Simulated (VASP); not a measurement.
# Vibrations of K2TiF6 at several levels of theory, part 3 of 4

How much do the zone-centre frequencies of K2TiF6 depend on the functional? The starting structure is a measured crystal structure from the Crystallography Open Database.

VASP 6.6.1.

Results so far: LDA A1g (3) 614.9 cm⁻¹; LDA at the measured cell A1g (3) 593.4 cm⁻¹.

## 4. Modes with PBEsol

Level of this step: PBEsol; plane waves and PAW (Ti_sv, K_sv, F) (VASP).

PBEsol restores the gradient expansion of exchange and is tuned for the cells of solids. The cell comes from a relaxation at this level, not shown (130.49 Å³).

INCAR reads:

```
SYSTEM = K2TiF6
PREC = Accurate
ENCUT = 520
EDIFF = 1E-08
NELM = 100
ISMEAR = 0
SIGMA = 0.03
LREAL = .FALSE.
ALGO = Normal
GGA = PS
NBANDS = 45
LASPH = .TRUE.
LORBIT = 11
LWAVE = .FALSE.
LCHARG = .FALSE.
KPAR = 16
IBRION = 6
NFREE = 2
POTIM = 0.015
NSW = 1
ISIF = 2
```

POSCAR reads:

```
K2TiF6
1.0
    5.7084247621      0.0000000000      0.0000000000
   -2.8542123810      4.9436408595      0.0000000000
    0.0000000000      0.0000000000      4.6238734809
Ti K F
1 2 6
Direct
    0.0000000000      0.0000000000      0.0000000000
    0.6666666667      0.3333333333      0.3004805861
    0.3333333333      0.6666666667      0.6995194139
    0.8424045819      0.6848091639      0.7738545561
    0.3151908361      0.1575954181      0.7738545561
    0.8424045819      0.1575954181      0.7738545561
    0.6848091639      0.8424045819      0.2261454439
    0.1575954181      0.3151908361      0.2261454439
    0.1575954181      0.8424045819      0.2261454439
```

KPOINTS reads:

```
Automatic mesh
0
Gamma
6 6 6
0 0 0
```

PAW data sets: Ti_sv, K_sv and F (PBE family, release 64).

On the command line:

```bash
mpirun -np 16 vasp_std
```

What it wrote:

```text
[banner, memory and clock lines left out]
running   16 mpi-ranks, on    1 nodes
[...]
[... a notice as in an earlier step ...]

|                                                                             |
|               ----> ADVICE to this user running VASP <----                  |
|                                                                             |
|     You enforced a specific xc type in the INCAR file but a different       |
|     [... a line on the potential file left out ...]
|     I HOPE YOU KNOW WHAT YOU ARE DOING!                                     |
|                                                                             |

 LDA part: xc-table for (Slater+PW92), standard interpolation
 POSCAR, INCAR and KPOINTS ok, starting setup
[...]
entering main loop
       N       E                     dE             d eps       ncg     rms          rms(c)
DAV:   1     0.802067137785E+03    0.80207E+03   -0.38611E+04  3060   0.164E+03
DAV:   2     0.144639620544E+02   -0.78760E+03   -0.76522E+03  3801   0.474E+02
[...]
DAV:  17    -0.517137625589E+02    0.48467E-08   -0.23602E-07  4320   0.361E-03    0.528E-04
DAV:  18    -0.517137625395E+02    0.19378E-07   -0.16299E-08  3182   0.757E-04    0.319E-04
DAV:  19    -0.517137625398E+02   -0.27831E-09   -0.40247E-09  2112   0.687E-04
   1 F= -.51713763E+02 E0= -.51713763E+02  d E =-.305564E-30
[... from here on, the cycles between the ionic steps are left out ...]
   2 F= -.51710326E+02 E0= -.51710326E+02  d E =-.293572E-28
   3 F= -.51710326E+02 E0= -.51710326E+02  d E =-.293154E-28
   4 F= -.51710939E+02 E0= -.51710939E+02  d E =-.132883E-28
   5 F= -.51710939E+02 E0= -.51710939E+02  d E =-.132650E-28
   6 F= -.51713567E+02 E0= -.51713567E+02  d E =-.392839E-30
   7 F= -.51713567E+02 E0= -.51713567E+02  d E =-.387285E-30
   8 F= -.51713650E+02 E0= -.51713650E+02  d E =-.285757E-31
   9 F= -.51713641E+02 E0= -.51713641E+02  d E =-.292210E-29
  10 F= -.51713465E+02 E0= -.51713465E+02  d E =-.385655E-30
  11 F= -.51713465E+02 E0= -.51713465E+02  d E =-.386414E-30
  12 F= -.51712512E+02 E0= -.51712512E+02  d E =-.888571E-30
  13 F= -.51712531E+02 E0= -.51712531E+02  d E =-.686791E-30
  14 F= -.51712951E+02 E0= -.51712951E+02  d E =-.420366E-29
  15 F= -.51712971E+02 E0= -.51712971E+02  d E =-.837918E-31
 Finite differences progress:
  Degree of freedom:   7/  7
  Displacement:        2/  2
  Total:              14/ 14
```

Elapsed: 3.9 min, on 16 MPI ranks of Intel Xeon 6975P-C (Granite Rapids), shared host; peak memory 16 GiB; 62 min of CPU time.

OUTCAR, selected parts (step 4):

```text
  Total       -0.0641934     -0.1512895     -0.1542974     -0.0000000     -0.1365934     -0.0000000
  in kB       -0.7881913     -1.8575914     -1.8945238     -0.0000000     -1.6771475     -0.0000000
  external PRESSURE =      -1.5134355 kB  Pullay stress =       0.0000000 kB

 POSITION                                       TOTAL-FORCE (eV/Angst)
 -----------------------------------------------------------------------------------
      0.00000      0.00000      0.00000        -0.000000     -0.068230     -0.058985
      2.85421      1.64788      1.38938         0.000000      0.000957     -0.000204
     -0.00000      3.29576      3.23449        -0.000000     -0.000077     -0.000939
      2.85421      3.38545      3.56321         0.000000      0.092259      0.105536
      1.34943      0.77910      3.57821        -0.004721     -0.001141      0.006979
      4.35899      0.77910      3.57821         0.004721     -0.001141      0.006979
      1.50478      4.16455      1.04567         0.013928     -0.004373     -0.023290
      0.00000      1.55819      1.04567        -0.000000     -0.013883     -0.012784
     -1.50478      4.16455      1.04567        -0.013928     -0.004373     -0.023290
 -----------------------------------------------------------------------------------
    total drift:                               -0.000000     -0.000034     -0.000526

  FREE ENERGIE OF THE ION-ELECTRON SYSTEM (eV)
  ---------------------------------------------------
  free  energy   TOTEN  =       -51.7129707170 eV

  energy  without entropy=      -51.7129707170  energy(sigma->0) =      -51.71297072

[... 1 part as in an earlier step ...]

[... 2 further parts left out ...]
[key lines of the parts left out:]
E-fermi :  -2.0536
```

With PBEsol the modes are at the top A1g (3) 590.8, Eu (4) 566.7 cm⁻¹, at the bottom Eg (1) 76.5, A2g 44.5 cm⁻¹, with 12 more of the listed ones between; the largest shift is -37.3 cm⁻¹, in A2u (1), from LDA.

## 5. Modes with PBE

PBE, the usual starting point, adds the gradient of the density. The cell comes from a relaxation at this level, not shown (139.98 Å³).

INCAR: that of step 4 with these lines changed.

```diff
@@ -9,3 +9,3 @@
 ALGO = Normal
-GGA = PS
+GGA = PE
 NBANDS = 45
```

POSCAR reads:

```
K2TiF6
1.0
    5.8309839735      0.0000000000      0.0000000000
   -2.9154919868      5.0497802500      0.0000000000
    0.0000000000      0.0000000000      4.7538161488
Ti K F
1 2 6
Direct
    0.0000000000      0.0000000000      0.0000000000
    0.6666666667      0.3333333333      0.3043688120
    0.3333333333      0.6666666667      0.6956311880
    0.8444194774      0.6888389549      0.7774126282
    0.3111610451      0.1555805226      0.7774126282
    0.8444194774      0.1555805226      0.7774126282
    0.6888389549      0.8444194774      0.2225873718
    0.1555805226      0.3111610451      0.2225873718
    0.1555805226      0.8444194774      0.2225873718
```

KPOINTS is that of step 4.

On the command line:

```bash
mpirun -np 16 vasp_std
```

What it wrote:

```text
[banner, memory and clock lines left out]
running   16 mpi-ranks, on    1 nodes
[...]
[... a notice as in an earlier step ...]

 LDA part: xc-table for (Slater+PW92), standard interpolation
 POSCAR, INCAR and KPOINTS ok, starting setup
[...]
entering main loop
       N       E                     dE             d eps       ncg     rms          rms(c)
DAV:   1     0.799035260032E+03    0.79904E+03   -0.38356E+04  3060   0.163E+03
DAV:   2     0.162312022512E+02   -0.78280E+03   -0.76020E+03  3833   0.469E+02
DAV:   3    -0.568861096292E+02   -0.73117E+02   -0.72874E+02  3750   0.149E+02
DAV:   4    -0.599957638984E+02   -0.31097E+01   -0.31024E+01  4672   0.285E+01
[...]
DAV:  18    -0.501356256889E+02    0.25672E-07   -0.26566E-08  3096   0.187E-03    0.358E-04
DAV:  19    -0.501356256760E+02    0.12875E-07   -0.33317E-09  2040   0.352E-04    0.642E-05
DAV:  20    -0.501356256740E+02    0.20054E-08   -0.55980E-10  2040   0.151E-04
   1 F= -.50135626E+02 E0= -.50135626E+02  d E =-.315458E-21
[... from here on, the cycles between the ionic steps are left out ...]
   2 F= -.50132383E+02 E0= -.50132383E+02  d E =-.152094E-19
   3 F= -.50132383E+02 E0= -.50132383E+02  d E =-.151806E-19
   4 F= -.50132925E+02 E0= -.50132925E+02  d E =-.814095E-20
   5 F= -.50132925E+02 E0= -.50132925E+02  d E =-.814665E-20
   6 F= -.50135456E+02 E0= -.50135456E+02  d E =-.369065E-21
   7 F= -.50135456E+02 E0= -.50135456E+02  d E =-.365042E-21
   8 F= -.50135556E+02 E0= -.50135556E+02  d E =-.126686E-21
   9 F= -.50135511E+02 E0= -.50135511E+02  d E =-.730801E-21
  10 F= -.50135341E+02 E0= -.50135341E+02  d E =-.367956E-21
  11 F= -.50135341E+02 E0= -.50135341E+02  d E =-.368750E-21
  12 F= -.50134451E+02 E0= -.50134451E+02  d E =-.142594E-20
  13 F= -.50134483E+02 E0= -.50134483E+02  d E =-.321066E-21
  14 F= -.50134882E+02 E0= -.50134882E+02  d E =-.230416E-20
  15 F= -.50134873E+02 E0= -.50134873E+02  d E =-.114548E-21
 Finite differences progress:
  Degree of freedom:   7/  7
  Displacement:        2/  2
  Total:              14/ 14
```

Run time: 4.5 min. Hardware: 16 MPI ranks; peak memory 18 GiB.

Parts of OUTCAR (step 5):

```text
  Total       -0.0489735     -0.1258988     -0.1174124      0.0000000     -0.1311187      0.0000000
  in kB       -0.5605512     -1.4410378     -1.3439024      0.0000000     -1.5007845      0.0000000
  external PRESSURE =      -1.1151638 kB  Pullay stress =       0.0000000 kB

 POSITION                                       TOTAL-FORCE (eV/Angst)
 -----------------------------------------------------------------------------------
      0.00000      0.00000      0.00000         0.000000     -0.061715     -0.056238
      2.91549      1.68326      1.44691        -0.000000      0.001325      0.002385
     -0.00000      3.36652      3.30690         0.000000     -0.000045     -0.002353
      2.91549      3.47849      3.68068        -0.000000      0.084077      0.099628
      1.36078      0.78565      3.69568        -0.003976     -0.000711      0.007859
      4.47020      0.78565      3.69568         0.003976     -0.000711      0.007859
      1.55471      4.26413      1.05814         0.013136     -0.004856     -0.023160
      0.00000      1.57129      1.05814         0.000000     -0.012507     -0.012821
     -1.55471      4.26413      1.05814        -0.013136     -0.004856     -0.023160
 -----------------------------------------------------------------------------------
    total drift:                                0.000000      0.000175     -0.000285

  FREE ENERGIE OF THE ION-ELECTRON SYSTEM (eV)
  ---------------------------------------------------
  free  energy   TOTEN  =       -50.1348728892 eV

  energy  without entropy=      -50.1348728892  energy(sigma->0) =      -50.13487289

[... 1 part as in an earlier step ...]

[... 2 further parts left out ...]
[key lines of the parts left out:]
E-fermi :  -2.3585
```

With PBE the modes are at the top A1g (3) 572.0, Eu (4) 545.5 cm⁻¹, at the bottom Eg (1) 68.1, A2g 27.8 cm⁻¹, with 12 more of the listed ones between; the largest shift is -53.5 cm⁻¹, in A2u (1), from LDA.

## 6. Modes with PBEsol + D3(BJ)

D3 with Becke-Johnson damping keeps a finite attraction at short range. The cell comes from a relaxation at this level, not shown (124.64 Å³).

INCAR: that of step 5 with these lines changed.

```diff
@@ -9,3 +9,4 @@
 ALGO = Normal
-GGA = PE
+GGA = PS
+IVDW = 12
 NBANDS = 45
```

POSCAR reads:

```
K2TiF6
1.0
    5.6328153288      0.0000000000      0.0000000000
   -2.8164076643      4.8781611695      0.0000000000
    0.0000000000      0.0000000000      4.5362021796
Ti K F
1 2 6
Direct
    0.0000000000      0.0000000000      0.0000000000
    0.6666666667      0.3333333333      0.2967159136
    0.3333333333      0.6666666667      0.7032840864
    0.8404385803      0.6808771605      0.7705889439
    0.3191228395      0.1595614197      0.7705889439
    0.8404385803      0.1595614197      0.7705889439
    0.6808771605      0.8404385803      0.2294110561
    0.1595614197      0.3191228395      0.2294110561
    0.1595614197      0.8404385803      0.2294110561
```

KPOINTS is that of step 5.

On the command line:

```bash
mpirun -np 16 vasp_std
```

What it wrote:

```text
[banner, memory and clock lines left out]
running   16 mpi-ranks, on    1 nodes
[...]
[... a notice as in an earlier step ...]

 [... a notice as in an earlier step ...]

 LDA part: xc-table for (Slater+PW92), standard interpolation
 POSCAR, INCAR and KPOINTS ok, starting setup
[...]
entering main loop
       N       E                     dE             d eps       ncg     rms          rms(c)
DAV:   1     0.806056826478E+03    0.80606E+03   -0.38486E+04  3060   0.165E+03
DAV:   2     0.181465904083E+02   -0.78791E+03   -0.76241E+03  3753   0.477E+02
DAV:   3    -0.566921643047E+02   -0.74839E+02   -0.74553E+02  3585   0.154E+02
DAV:   4    -0.605187219238E+02   -0.38266E+01   -0.38182E+01  4872   0.303E+01
[...]
DAV:  17    -0.516740596118E+02    0.31619E-07   -0.29682E-07  4243   0.385E-03    0.565E-04
DAV:  18    -0.516740596260E+02   -0.14215E-07   -0.19083E-08  3214   0.802E-04    0.189E-04
DAV:  19    -0.516740596291E+02   -0.31050E-08   -0.15182E-09  2040   0.264E-04
   1 F= -.52856745E+02 E0= -.52856745E+02  d E =-.827924E-22
[... from here on, the cycles between the ionic steps are left out ...]
   2 F= -.52853234E+02 E0= -.52853234E+02  d E =-.339578E-20
   3 F= -.52853234E+02 E0= -.52853234E+02  d E =-.339168E-20
   4 F= -.52853906E+02 E0= -.52853906E+02  d E =-.159507E-20
   5 F= -.52853906E+02 E0= -.52853906E+02  d E =-.159345E-20
   6 F= -.52856492E+02 E0= -.52856492E+02  d E =-.103796E-21
   7 F= -.52856492E+02 E0= -.52856492E+02  d E =-.102617E-21
   8 F= -.52856539E+02 E0= -.52856539E+02  d E =-.403660E-23
   9 F= -.52856601E+02 E0= -.52856601E+02  d E =-.145138E-20
  10 F= -.52856433E+02 E0= -.52856433E+02  d E =-.101938E-21
  11 F= -.52856433E+02 E0= -.52856433E+02  d E =-.102011E-21
  12 F= -.52855426E+02 E0= -.52855426E+02  d E =-.109620E-21
  13 F= -.52855475E+02 E0= -.52855475E+02  d E =-.257574E-21
  14 F= -.52855901E+02 E0= -.52855901E+02  d E =-.674886E-21
  15 F= -.52855920E+02 E0= -.52855920E+02  d E =-.287584E-22
 Finite differences progress:
  Degree of freedom:   7/  7
  Displacement:        2/  2
  Total:              14/ 14
```

Wall time 3.8 min (16 MPI ranks); peak memory 16 GiB; 60 min of CPU time.

OUTCAR, selected parts (step 6):

```text
 Edisp (eV)   -1.18268

 Edisp (eV)   -1.18269

  Total      -0.04831    -0.14001    -0.14878    -0.00000    -0.13687    -0.00000
  in kB      -0.62094    -1.79962    -1.91239    -0.00000    -1.75927    -0.00000
  external pressure =       -1.44 kB  Pullay stress =        0.00 kB

 POSITION                                       TOTAL-FORCE (eV/Angst)
 -----------------------------------------------------------------------------------
      0.00000      0.00000      0.00000        -0.000000     -0.070886     -0.059230
      2.81641      1.62605      1.34596         0.000000      0.000033     -0.004587
     -0.00000      3.25211      3.19024        -0.000000     -0.000119      0.001186
      2.81641      3.32143      3.48055         0.000000      0.094647      0.110550
      1.34817      0.77837      3.49555        -0.003664     -0.000618      0.006604
      4.28465      0.77837      3.49555         0.003664     -0.000618      0.006604
      1.46824      4.09979      1.04065         0.012758     -0.004807     -0.024219
     -0.00000      1.55673      1.04065        -0.000000     -0.012825     -0.012687
     -1.46824      4.09979      1.04065        -0.012758     -0.004807     -0.024219
 -----------------------------------------------------------------------------------
    total drift:                                0.000000      0.000072     -0.000837

  FREE ENERGIE OF THE ION-ELECTRON SYSTEM (eV)
  ---------------------------------------------------
  free  energy   TOTEN  =       -52.8559197404 eV

  energy  without entropy=      -52.8559197404  energy(sigma->0) =      -52.85591974

[... 1 part as in an earlier step ...]

[... 2 further parts left out ...]
[key lines of the parts left out:]
E-fermi :  -1.8540
```

With PBEsol + D3(BJ) the modes are at the top A1g (3) 600.2, Eu (4) 575.8 cm⁻¹, at the bottom Eg (1) 83.3, A2g 52.2 cm⁻¹, with 12 more of the listed ones between; the largest shift is -19.1 cm⁻¹, in Eu (4), from LDA.

(Part 3 of 4 ends here.)

[Lines on the potential files, build, host, timing and source positions are cut from VASP's logs without a mark.]

[Logs are printed without paths, hosts, clocks, repeated set-up lines and the standing remarks that a program may print on its own settings, such as how far it seeks lower states.]

[Hosts, paths, dates, database ids (printed as entryN), source tags and the programs' standing remarks are cut or masked in the printed files.]
